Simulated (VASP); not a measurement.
# AlAs (F-43m) in VASP: single point with PBE0

Aim: the single point of AlAs with PBE0.

Program: VASP 6.6.1. These are calculated values, not measurements. Logs are shortened: lines on timing, memory, paths and dates and some standing lists are left out, and cuts for length are marked.

## 1. The cell of the first run

It takes space group F-43m (No. 216, cubic). The conventional cell has a = 5.661 Å, b = 5.661 Å, c = 5.661 Å, α = 90.00°, β = 90.00°, γ = 90.00°. Al (site symmetry -43m) has 4 As at 2.45 Å within 3.2 Å. Within 3.2 Å of As (site symmetry -43m) lie 4 Al at 2.45 Å.

## 2. Single point, PBE0

POSCAR reads:

```
AlAs
1.0
    0.0000000000      2.8304000000      2.8304000000
    2.8304000000      0.0000000000      2.8304000000
    2.8304000000      2.8304000000      0.0000000000
Al As
1 1
Direct
    0.0000000000      0.0000000000      0.0000000000
    0.2500000000      0.2500000000      0.2500000000
```

INCAR.step1 reads:

```
ALGO = Normal
EDIFF = 1E-5
ENCUT = 400
GGA = PE
GGA_COMPAT = False
ISIF = 2
ISMEAR = 0
LASPH = True
LCHARG = False
LREAL = False
LUSENCCL = False
LWAVE = True
NBANDS = 11
NELM = 120
PREC = Accurate
SIGMA = 0.01
```

INCAR.step2 reads:

```
AEXX = 0.25
ALGO = Normal
EDIFF = 1E-6
ENCUT = 400
GGA = PE
GGA_COMPAT = False
ISIF = 2
ISMEAR = 0
ISTART = 1
LASPH = True
LCHARG = False
LHFCALC = True
LREAL = False
LUSENCCL = False
LWAVE = False
NBANDS = 11
NELM = 120
PREC = Accurate
PRECFOCK = Normal
SIGMA = 0.01
```

KPOINTS reads:

```
k-points
0
Gamma
  4 4 4
```

Potentials or basis: VASP PAW PBE potentials, release 64 (Al, As).

Launch:

```
> cat potpaw_PBE.64/Al/POTCAR potpaw_PBE.64/As/POTCAR > POTCAR
> cp INCAR.step1 INCAR
> mpirun -np 1 vasp_std > vasp.out
> cp INCAR.step2 INCAR
> mpirun -np 1 vasp_std > vasp.out
```

OUTCAR:

```text
AEXX = 0.25
   EDIFF = 1E-6
   ENCUT = 400
   GGA = PE
   ISIF = 2
   ISMEAR = 0
   ISTART = 1
   LASPH = True
   LHFCALC = True
   LREAL = False
   NELM = 120
   PREC = Accurate
   PRECFOCK = Normal

 ion  position               nearest neighbor table
   1  0.000  0.000  0.000-   2 2.45   2 2.45   2 2.45   2 2.45
   2  0.250  0.250  0.250-   1 2.45   1 2.45   1 2.45   1 2.45

  LATTYP: Found a face centered cubic cell.
 ALAT       =     5.6608000000

  Lattice vectors:

 A1 = (   0.0000000000,   2.8304000000,   2.8304000000)
 A2 = (   2.8304000000,   0.0000000000,   2.8304000000)
 A3 = (   2.8304000000,   2.8304000000,   0.0000000000)

Analysis of symmetry for initial positions (statically):
=====================================================================
 Subroutine PRICEL returns:
 Original cell was already a primitive cell.

 Routine SETGRP: Setting up the symmetry group for a
 face centered cubic supercell.

 Subroutine GETGRP returns: Found 24 space group operations
 (whereof 24 operations were pure point group operations)
 out of a pool of 48 trial point group operations.

The static configuration has the point symmetry T_d .

Analysis of symmetry for dynamics (positions and initial velocities):
=====================================================================
 Subroutine PRICEL returns:
 Original cell was already a primitive cell.

 Routine SETGRP: Setting up the symmetry group for a
 face centered cubic supercell.

 Subroutine GETGRP returns: Found 24 space group operations
 (whereof 24 operations were pure point group operations)
 out of a pool of 48 trial point group operations.

The dynamic configuration has the point symmetry T_d .

 Subroutine INISYM returns: Found 24 space group operations
 (whereof 24 operations are pure point group operations),
 and found     1 'primitive' translations

----------------------------------------------------------------------------------------

                                     Primitive cell

  volume of cell :      45.3496

  direct lattice vectors                    reciprocal lattice vectors
     0.000000000  2.830400000  2.830400000    -0.176653477  0.176653477  0.176653477
     2.830400000  0.000000000  2.830400000     0.176653477 -0.176653477  0.176653477
     2.830400000  2.830400000  0.000000000     0.176653477  0.176653477 -0.176653477

  length of vectors
     4.002790067  4.002790067  4.002790067     0.305972797  0.305972797  0.305972797

  position of ions in fractional coordinates (direct lattice)
     0.000000000  0.000000000  0.000000000
     0.250000000  0.250000000  0.250000000

  ion indices of the primitive-cell ions
   primitive index   ion index
                 1           1
                 2           2

----------------------------------------------------------------------------------------

 KPOINTS: k-points

Automatic generation of k-mesh.
 Grid dimensions read from file:
 generate k-points for:    4    4    4

 Generating k-lattice:

  Cartesian coordinates                     Fractional coordinates (reciprocal lattice)
    -0.044163369  0.044163369  0.044163369     0.250000000  0.000000000  0.000000000
     0.044163369 -0.044163369  0.044163369     0.000000000  0.250000000  0.000000000
     0.044163369  0.044163369 -0.044163369     0.000000000  0.000000000  0.250000000

  Length of vectors
     0.076493199  0.076493199  0.076493199

  Shift w.r.t. Gamma in fractional coordinates (k-lattice)
     0.000000000  0.000000000  0.000000000

 Subroutine IBZKPT returns following result:
 ===========================================

 Found      8 irreducible k-points:

 Following reciprocal coordinates:
            Coordinates               Weight
  0.000000  0.000000  0.000000      1.000000
  0.250000  0.000000  0.000000      8.000000
  0.500000  0.000000  0.000000      4.000000
  0.250000  0.250000  0.000000      6.000000
  0.500000  0.250000  0.000000     24.000000
 -0.250000  0.250000  0.000000     12.000000
  0.500000  0.500000  0.000000      3.000000
 -0.250000  0.500000  0.250000      6.000000
   k-points           NKPTS =      8   k-points in BZ     NKDIM =     64   number of bands    NBANDS=     11
   number of dos      NEDOS =    301   number of ions     NIONS =      2
   total plane-waves  NPLWV =  21952
   dimension x,y,z NGX =    28 NGY =   28 NGZ =   28
   dimension x,y,z NGXF=    56 NGYF=   56 NGZF=   56
   ions per type =               1   1
   NGX,Y,Z   is equivalent  to a cutoff of  11.63, 11.63, 11.63 a.u.
   NGXF,Y,Z  is equivalent  to a cutoff of  23.26, 23.26, 23.26 a.u.
 SYSTEM =  unknown system
   PREC   = accura    normal or accurate (medium, high low for compatibility)
   ISTART =      1    job   : 0-new  1-cont  2-samecut
   ICHARG =      0    charge: 1-file 2-atom 10-const
   ISPIN  =      1    spin polarized calculation?
   LNONCOLLINEAR =      F non collinear calculations
   LSORBIT =      F    spin-orbit coupling
   LASPH  =      T    aspherical Exc in radial PAW
   ENCUT  =  400.0 eV  29.40 Ry    5.42 a.u.   6.53  6.53  6.53*2*pi/ulx,y,z
   NELM   =    120;   NELMIN=  2; NELMDL=  0     # of ELM steps
   EDIFF  = 0.1E-05   stopping-criterion for ELM
   LREAL  =      F    real-space projection
   EDIFFG = 0.1E-04   stopping-criterion for IOM
   NSW    =      0    number of steps for IOM
   IBRION =     -1    ionic relax: 0-MD 1-quasi-New 2-CG
   NFREE  =      0    steps in history (QN), initial steepest desc. (CG)
   ISIF   =      2    stress and relaxation
   ISYM   =      3    0-nonsym 1-usesym 2-fastsym
   POTIM  = 0.5000    time-step for ionic-motion
   TEBEG  =    0.0;   TEEND  =   0.0 temperature during run
   PSTRESS=    0.0 pullay stress
   NELECT =       8.0000    total number of electrons
   NUPDOWN=      -1.0000    fix difference up-down
   EMIN   =  10.00;   EMAX   =-10.00  energy-range for DOS
   EFERMI =   0.00;   METHOD = LEGACY
   ISMEAR =     0;   SIGMA  =   0.01  broadening in eV -4-tet -1-fermi 0-gaus
   EFERMI_NEDOS =   21; number of points for ismear=-14 and -15
   IALGO  =     38    algorithm
   IMIX   =      1    mixing-type and parameters
     AMIX     =   0.40;   BMIX     =  1.00
     AMIX_MAG =   1.60;   BMIX_MAG =  1.00
  volume/ion in A,a.u.               =      22.67       153.02
  Fermi-wavevector in a.u.,A,eV,Ry     =   0.918150  1.735052 11.469706  0.843000
  Thomas-Fermi vector in A             =   2.043199
   LORBIT       =      0    0 simple, 1 ext, 2 COOP (PROOUT), +10 PAW based schemes
   GGA     = PE    functional components
   LHFCALC =     T    Hartree Fock is set to
   PRECFOCK=normal    Normal, Fast or Accurate (Low or Medium for compatibility)
   ENCUT4O =  -1.0   cutoff for four orbital integrals eV
   NKREDX  =     1    reduce k-point grid by
   NKREDY  =     1    reduce k-point grid by
   NKREDZ  =     1    reduce k-point grid by
   AEXX    =    0.2500 exact exchange contribution
   HFSCREEN=    0.0000 screening length (either q_TF or 0.3 A-1)
   HFSCREENC=   0.0000 screening length for correlation (either q_TF or 0.3 A-1)
   ENCUTFOCK=  -1.0 apply spherical cutoff to Coloumb kernel
   IVDW    =     0    specifies the selected vdW correction
   LEPSILON=     F    determine dielectric tensor
   LRPA    =     F    only Hartree local field effects (RPA)
 non-spin polarized calculation
 Gauss-broadening in eV      SIGMA  =   0.01
  energy-cutoff  :      400.00
  volume of cell :       45.35
 maximum number of plane-waves:       869
 NGX is ok and might be reduce to    28
  NGX = 20; NGY = 20; NGZ = 20

 number of electron       7.9999999 magnetization

 Free energy of the ion-electron system (eV)
  ---------------------------------------------------
  ext. energy  EPLUGINS =         0.00000000
  ---------------------------------------------------
  free energy    TOTEN  =       -11.78341019 eV

  energy without entropy =      -11.78341019  energy(sigma->0) =      -11.78341019

 E-fermi :   3.1494     XC(G=0):  -7.1546

 val. band max:        3.0640428850   @ k =   0.0000   0.0000   0.0000
 cond. band min:       5.8825269259   @ k =   0.5000   0.5000   0.0000
 fundamental gap:      2.8184840410
 Fermi energy:         3.1494481239

 k-point     1 :       0.0000    0.0000    0.0000
  band No.  band energies     occupation
      1     -10.0557      2.00000
      2       3.0640      2.00000
      3       3.0640      2.00000
      4       3.0640      2.00000
      5       6.7544      0.00000
      6       8.9629      0.00000
      7       8.9629      0.00000
      8       8.9629      0.00000
      9      13.6958      0.00000
     10      13.9188      0.00000
     11      13.9188      0.00000

 k-point     2 :       0.2500    0.0000    0.0000
  band No.  band energies     occupation
      1      -9.4060      2.00000
      2      -0.6075      2.00000
      3       2.5450      2.00000
      4       2.5450      2.00000
      5       7.2512      0.00000
      6       9.6310      0.00000
      7       9.6310      0.00000
      8      11.2837      0.00000
      9      13.1537      0.00000
     10      13.1537      0.00000
     11      14.2055      0.00000

 k-point     3 :       0.5000    0.0000    0.0000
  band No.  band energies     occupation
      1      -8.4456      2.00000
      2      -3.1079      2.00000
      3       2.1551      2.00000
      4       2.1551      2.00000
      5       6.7349      0.00000
      6       9.3618      0.00000
      7       9.3618      0.00000
      8      12.5115      0.00000
      9      16.1990      0.00000
     10      16.6704      0.00000
     11      16.6704      0.00000

 k-point     4 :       0.2500    0.2500    0.0000
  band No.  band energies     occupation
      1      -9.1811      2.00000
      2      -0.3914      2.00000
      3       1.5995      2.00000
      4       1.5995      2.00000
      5       7.1167      0.00000
      6       8.4154      0.00000
      7      11.7033      0.00000
      8      11.7033      0.00000
      9      12.3229      0.00000
     10      15.0800      0.00000
     11      17.2539      0.00000

 k-point     5 :       0.5000    0.2500    0.0000
  band No.  band energies     occupation
      1      -8.1835      2.00000
      2      -2.5099      2.00000
      3       0.1051      2.00000
      4       1.2910      2.00000
      5       7.0955      0.00000
      6       9.8740      0.00000
      7      11.2146      0.00000
      8      11.7862      0.00000
      9      15.3656      0.00000
     10      16.5298      0.00000
     11      17.9460      0.00000

 k-point     6 :      -0.2500    0.2500    0.0000
  band No.  band energies     occupation
      1      -8.5409      2.00000
      2      -1.9320      2.00000
      3      -0.0579      2.00000
      4       2.0872      2.00000
      5       8.0335      0.00000
      6      10.5015      0.00000
      7      10.7237      0.00000
      8      11.1300      0.00000
      9      12.4401      0.00000
     10      15.3481      0.00000
     11      17.5067      0.00000

 k-point     7 :       0.5000    0.5000    0.0000
  band No.  band energies     occupation
      1      -7.8138      2.00000
      2      -2.9558      2.00000
      3       0.6651      2.00000
      4       0.6651      2.00000
      5       5.8825      0.00000
      6       6.8007      0.00000
      7      15.4972      0.00000
      8      15.4972      0.00000
      9      16.9162      0.00000
     10      17.6464      0.00000
     11      17.6464      0.00000

 k-point     8 :      -0.2500    0.5000    0.2500
  band No.  band energies     occupation
      1      -7.7774      2.00000
      2      -2.5705      2.00000
      3      -0.4112      2.00000
      4       0.0020      2.00000
      5       8.9118      0.00000
      6      10.4716      0.00000
      7      10.5385      0.00000
      8      10.7373      0.00000
      9      15.7573      0.00000
     10      17.4374      0.00000
     11      17.7567      0.00000

------------------------ aborting loop because EDIFF is reached ----------------------------------------

  FORCE on cell =-STRESS in cart. coord.  units (eV):
  Direction    XX          YY          ZZ          XY          YZ          ZX
  --------------------------------------------------------------------------------------
  -------------------------------------------------------------------------------------
  Total        0.2218493      0.2218493      0.2218493      0.0000000      0.0000000     -0.0000000
  in kB        7.8378174      7.8378174      7.8378174      0.0000000      0.0000000     -0.0000000
  external PRESSURE =       7.8378174 kB  Pullay stress =       0.0000000 kB

 VOLUME and BASIS-vectors are now :
 -----------------------------------------------------------------------------
  energy-cutoff  :      400.00
  volume of cell :       45.35
      direct lattice vectors                 reciprocal lattice vectors
     0.000000000  2.830400000  2.830400000    -0.176653477  0.176653477  0.176653477
     2.830400000  0.000000000  2.830400000     0.176653477 -0.176653477  0.176653477
     2.830400000  2.830400000  0.000000000     0.176653477  0.176653477 -0.176653477

 POSITION                                       TOTAL-FORCE (eV/Angst)
 -----------------------------------------------------------------------------------
      0.00000      0.00000      0.00000         0.000000      0.000000      0.000000
      1.41520      1.41520      1.41520        -0.000000     -0.000000     -0.000000
 -----------------------------------------------------------------------------------
    total drift:                                0.000000      0.000000      0.000000

  FREE ENERGIE OF THE ION-ELECTRON SYSTEM (eV)
  ---------------------------------------------------
  free  energy   TOTEN  =       -11.7834101879 eV

  energy  without entropy=      -11.7834101879  energy(sigma->0) =      -11.78341019
```

Wall time 4.2 min (1 × NVIDIA H100 80GB with 1 thread of AMD EPYC 7R13 (Zen 3), shared host); peak memory 1.2 GiB.

What came out:

| Item | Value |
| --- | --- |
| Free energy | -11.7834 eV |
| Pressure | 0.8 GPa |
| Band gap on the k mesh | 2.82 eV (least direct gap 3.69 eV) |

Caveat: the k points lie up to 0.48 Å⁻¹ apart; the PAW data sets were made with another functional, which shifts forces and pressure a little.
